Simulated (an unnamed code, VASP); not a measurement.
# Cross-check of Si54N71 (V_N1) between VASP and the unnamed code, part 2 of 2

Aim: how closely do two programs agree when they are given the same cell, functional and k mesh? Of the first pair: The structure shown is the start of the unnamed-code relaxation below; VASP solves that cell, so the two are compared at the walk's first step.

VASP 6.6.1 and the unnamed code.

So far. Step 3 (VASP: single point, PBEsol, start cell, pair 1): The run ends at a pressure of -20.88 GPa, with forces up to 3.4 eV/Å.

### 4. Comparison

Known differences besides the potentials themselves: VASP starts from the moments at which the unnamed code ended; fixed occupations in the unnamed code, narrow Gaussian smearing in VASP; the cutoff is 420 eV in the unnamed code and 520 eV in VASP (PREC = Accurate, projectors in real space); the unnamed code makes its cores anew for this functional, VASP keeps those of its PBE data sets. Total energies have different zeros and are not compared.

Forces on 10 of the 125 atoms, those with the largest forces and the largest differences (eV/Å; atoms numbered as in POSCAR):

| atom | unnamed code x, y, z | VASP x, y, z |
| --- | --- | --- |
| Si13 | -1.181, 0.587, -2.446 | -1.181, 0.583, -2.452 |
| Si27 | 1.018, 2.170, -0.198 | 1.025, 2.190, -0.200 |
| Si37 | -0.921, 1.580, -0.571 | -0.943, 1.590, -0.577 |
| Si44 | 2.288, -0.797, -0.217 | 2.302, -0.803, -0.212 |
| Si48 | 2.312, 0.482, 2.365 | 2.326, 0.487, 2.367 |
| N72 | 2.216, -1.149, 1.174 | 2.226, -1.154, 1.176 |
| N82 | -2.359, 1.145, 0.084 | -2.364, 1.146, 0.083 |
| N95 | -1.083, 0.857, 0.727 | -1.106, 0.871, 0.724 |
| N102 | 1.326, -1.043, -0.224 | 1.348, -1.054, -0.224 |
| N122 | -0.536, -0.671, -2.565 | -0.533, -0.671, -2.584 |

The forces differ by 7.3 meV/Å r.m.s., which is 0.8 % of the r.m.s. force of 0.866 eV/Å (both taken over all components). Moments aren't recorded for both runs of this pair, so they may hold unlike magnetic states. The cell carries a charge of +3 e against a uniform background, so its pressure also hangs on how the neutralising background is counted, and in a defect's cell a gap may be the spacing between its levels.

### 5. The unnamed code: relaxation, PBEsol

This run makes the geometry at which the two programs are then compared.

The structure compared here is the end of the unnamed-code relaxation.

This is the run of step 2 again, met here at its other cell.

### 6. VASP: single point, PBEsol, relaxed atoms in a fixed cell, pair 2

The same cell, functional and mesh now go to VASP, with its own data sets.

Input file INCAR:

```
SYSTEM = Si54N71
PREC = Accurate
ENCUT = 520
EDIFF = 1E-06
NELM = 200
ISMEAR = 0
SIGMA = 0.01
LREAL = Auto
ALGO = Normal
GGA = PS
NELECT = 568
NBANDS = 384
ISPIN = 2
MAGMOM = -0 -0 -0 -0 0 -0 -0 -0 -0 -0 -0 0 0 0 -0 -0 0 -0 0 -0 -0 -0 -0 -0 -0 -0 0 0 -0 0 -0 -0 -0 -0 0.04 -0 -0 -0 -0 -0 0 -0 -0 -0 0 -0 -0 0 0 0 -0 -0 0.04 -0 0.02 0.01 0.05 0.04 0.01 0.01 0.01 0.01 0.01 0.01 0 0.01 0.01 0.01 0.01 0.01 0.01 0.01 0.01 0.01 0.01 0.01 0.01 0.01 0.02 0.01 0.06 0.05 0.02 0.06 0 0 0 0 0 0.01 0.01 0.01 0.01 0 0.01 0.01 0 0.01 0.04 0 0.01 0.03 0.01 0.05 0.05 0.02 0.06 0.01 0.01 0.01 0 0 0.01 0 0.01 0.01 0.01 0.01 0.01 0 0.01 0.03 0.01 0.01 0.01
LORBIT = 11
LWAVE = .FALSE.
LCHARG = .FALSE.
ISIF = 2
ISYM = 0
NUPDOWN = 2
LASPH = .TRUE.
GGA_COMPAT = .FALSE.
NCORE = 4
```

Input file POSCAR:

```
Si54N71
1.0
   11.7797864600      6.8010628800      0.0000000000
  -11.7797864600      6.8010628800      0.0000000000
    0.0000000000      0.0000000000      8.9926903500
Si N
54 71
Direct
    0.0182746019      0.8078760722      0.2499238785
    0.3497491884      0.4714319138      0.2498834892
[... 9 atom lines left out ...]
    0.8648780639      0.5459348252      0.2476072040
[... 1 atom line left out ...]
    0.4537520505      0.3154450153      0.2519579012
[... 2 atom lines left out ...]
    0.6512974164      0.5279651511      0.0830570059
[... 2 atom lines left out ...]
    0.3494000386      0.4715789953      0.5832482188
    0.6844997390      0.1394881655      0.5830330739
[... 1 atom line left out ...]
    0.5431572337      0.6831016330      0.4163743649
    0.8775673130      0.3510655219      0.4165182617
[... 1 atom line left out ...]
    0.4739755445      0.1188466639      0.4149393380
    0.8095811281      0.7941042731      0.4168765391
    0.1827074610      0.2139031763      0.5832297912
[... 1 atom line left out ...]
    0.8650540490      0.5476256992      0.5830200775
[... 1 atom line left out ...]
    0.3849878430      0.2444457070      0.5831236848
[... 2 atom lines left out ...]
    0.6610289727      0.5393691156      0.4018453930
[... 2 atom lines left out ...]
    0.3497743997      0.4714823427      0.9165821643
[... 2 atom lines left out ...]
    0.5432008919      0.6831242696      0.7500861799
    0.8774793172      0.3510866695      0.7494774451
[... 1 atom line left out ...]
    0.4740062457      0.1188637735      0.7512151164
    0.8096013707      0.7941184160      0.7497167228
[... 2 atom lines left out ...]
    0.8648619182      0.5459415089      0.9183493429
[... 1 atom line left out ...]
    0.4537956190      0.3154668043      0.9142753471
[... 2 atom lines left out ...]
    0.6610282211      0.5393853298      0.7642631276
[... 2 atom lines left out ...]
    0.3323847638      0.3325641872      0.2520156217
[... 3 atom lines left out ...]
    0.6674492765      0.6660494197      0.0831580612
[... 7 atom lines left out ...]
    0.4582539978      0.2472756722      0.0831051273
[... 6 atom lines left out ...]
    0.7900896515      0.5439157203      0.0830048848
[... 1 atom line left out ...]
    0.5801324998      0.4543853006      0.2506586410
[... 1 atom line left out ...]
    0.0023590459      0.6694500690      0.5832600810
    0.3229512283      0.3284302294      0.5832220558
[... 3 atom lines left out ...]
    0.6689143354      0.6703339709      0.4145847603
    0.2113134520      0.4566348484      0.5833143639
    0.5458337234      0.1228009830      0.5830632790
    0.8805196196      0.7933769260      0.5832866700
[... 1 atom line left out ...]
    0.4225109323      0.5428721258      0.4175804565
[... 2 atom lines left out ...]
    0.4486177278      0.2370402979      0.4166223643
[... 1 atom line left out ...]
    0.2340134200      0.1066389020      0.5831505121
    0.5429476203      0.7536776173      0.5832181131
    0.8759328411      0.4226753124      0.5829623451
[... 2 atom lines left out ...]
    0.7920214543      0.5456642451      0.4157267505
[... 3 atom lines left out ...]
    0.3324097737      0.3325828066      0.9143756355
[... 3 atom lines left out ...]
    0.6689576936      0.6703794736      0.7517968525
[... 4 atom lines left out ...]
    0.4225740193      0.5428727823      0.7488493423
[... 2 atom lines left out ...]
    0.4486267356      0.2370506927      0.7496161672
[... 6 atom lines left out ...]
    0.7920338174      0.5457083087      0.7502543159
[... 1 atom line left out ...]
    0.5801570296      0.4543877425      0.9154994824
    0.9104130103      0.1227171696      0.9177907197
```

Input file KPOINTS:

```
Points of the shifted mesh
1
Reciprocal
 0.2500000000  0.2500000000  0.2500000000 1
```

PAW data sets: Si and N (PBE family, release 64).

Command:

```bash
$ mpirun -np 16 vasp_std
```

Numbers of over 12 decimals in the logs are rounded to 6 here.

Output:

```text
[banner, memory and clock lines left out]
running   16 mpi-ranks, on    1 nodes
[...]
[... a notice as in an earlier step ...]

 LDA part: xc-table for (Slater+PW92), standard interpolation
 POSCAR, INCAR and KPOINTS ok, starting setup
[...]
entering main loop
       N       E                     dE             d eps       ncg     rms          rms(c)
DAV:   1     0.258065058860E+04    0.25807E+04   -0.27310E+05  1552   0.135E+03
DAV:   2    -0.925398203710E+03   -0.35060E+04   -0.33654E+04  1880   0.287E+02
DAV:   3    -0.119946441534E+04   -0.27407E+03   -0.27138E+03  1888   0.815E+01
DAV:   4    -0.120622818531E+04   -0.67638E+01   -0.67329E+01  1960   0.131E+01
DAV:   5    -0.120640517168E+04   -0.17699E+00   -0.17664E+00  1912   0.207E+00BRMIX: very serious problems
 the old and the new charge density differ
 old charge density:   571.00000 new  568.00000
    0.781E+01
DAV:   6    -0.108334107774E+04    0.12306E+03   -0.48692E+02  1808   0.291E+01    0.354E+01
DAV:   7    -0.108235315536E+04    0.98792E+00   -0.21129E+01  1880   0.650E+00    0.170E+01
DAV:   8    -0.108153589397E+04    0.81726E+00   -0.15172E+00  1904   0.217E+00    0.643E+00
DAV:   9    -0.108139590760E+04    0.13999E+00   -0.60675E-01  1936   0.156E+00    0.255E+00
[...]
DAV:  20    -0.108142091850E+04   -0.46709E-05   -0.47746E-06  1584   0.366E-03    0.519E-03
DAV:  21    -0.108142091994E+04   -0.14461E-05   -0.16319E-06  1216   0.222E-03    0.276E-03
DAV:  22    -0.108142092080E+04   -0.86307E-06   -0.10176E-06  1320   0.152E-03
   1 F= -.10814209E+04 E0= -.10814209E+04  d E =-.234753E-04  mag=     2.0000
```

Hardware: 16 MPI ranks of Intel Xeon Platinum 8259CL at 2.50GHz (Skylake/Cascade Lake), shared host.

OUTCAR, selected parts (step 6):

```text
 magnetization (x)
# of ion       s       p       d       tot
------------------------------------------
    1       -0.000  -0.000   0.000  -0.000
    2       -0.000  -0.000   0.000  -0.000
    3       -0.000  -0.001   0.000  -0.001
    4       -0.000  -0.000   0.000  -0.000
    5       -0.000  -0.000   0.000  -0.000
    6       -0.000  -0.001   0.000  -0.001
    7       -0.000  -0.001   0.000  -0.001
    8       -0.000  -0.000   0.000  -0.001
    9       -0.000  -0.000   0.000  -0.001
   10       -0.000  -0.000   0.000  -0.000
   11       -0.000  -0.001   0.000  -0.001
   12        0.001   0.002   0.000   0.003
   13       -0.000  -0.000   0.000  -0.000
[...]
--------------------------------------------------
tot          0.079   1.075   0.000   1.154

[... 1 part as in an earlier step ...]
```

The run ends at a pressure of -20.40 GPa, with forces up to 0.037 eV/Å.

### 7. Differences

What differs besides the data sets and the points named for the pairs above, as far as they apply: site moments are counted in spheres of each program's own size. Total energies have different zeros and are not compared.

Compared:

| quantity | unnamed code | VASP | difference |
| --- | --- | --- | --- |
| total moment, fixed by the input (μB) | 2.00 | 2.00 | 0.00 |
| moment on Si53 (μB) | 0.04 | 0.09 | -0.05 |
| moment on Si35 (μB) | 0.04 | 0.09 | -0.05 |
| moment on N84 (μB) | 0.06 | 0.06 | 0.00 |
| moment on N81 (μB) | 0.06 | 0.06 | 0.00 |
| moment on N107 (μB) | 0.06 | 0.06 | 0.00 |
| moment on N105 (μB) | 0.05 | 0.06 | 0.00 |

The largest component of a force difference here is 27 meV/Å. The cell carries a charge of +3 e against a uniform background, so its pressure also hangs on how the neutralising background is counted, and in a defect's cell a gap may be the spacing between its levels.

### 8. What came out

```yaml
r_m_s_force_difference_single_point_pbesol_start_cell_pair_1: 0.84 % of the r.m.s. force
difference_in_moment_on_si53_single_point_pbesol_relaxed_atoms_in_a_fixed_cell_pair_2: -0.050 μB
```

The r.m.s. force difference is 0.84 % of the r.m.s. force (single point, PBEsol, start cell, pair 1), within the 3 % picked in this series as the mark of a large difference. How closely two codes agree says nothing of how well the functional describes the real material.

[Lines on the potential files, build, host, timing and source positions are cut from VASP's logs without a mark.]

[Logs are printed without paths, hosts, clocks, repeated set-up lines and the standing remarks that a program may print on its own settings, such as how far it seeks lower states.]

[Hosts, paths, dates, database ids (printed as entryN), source tags and the programs' standing remarks are cut or masked in the printed files.]

[VASP runs that did not converge can be left out without a line of their own.]
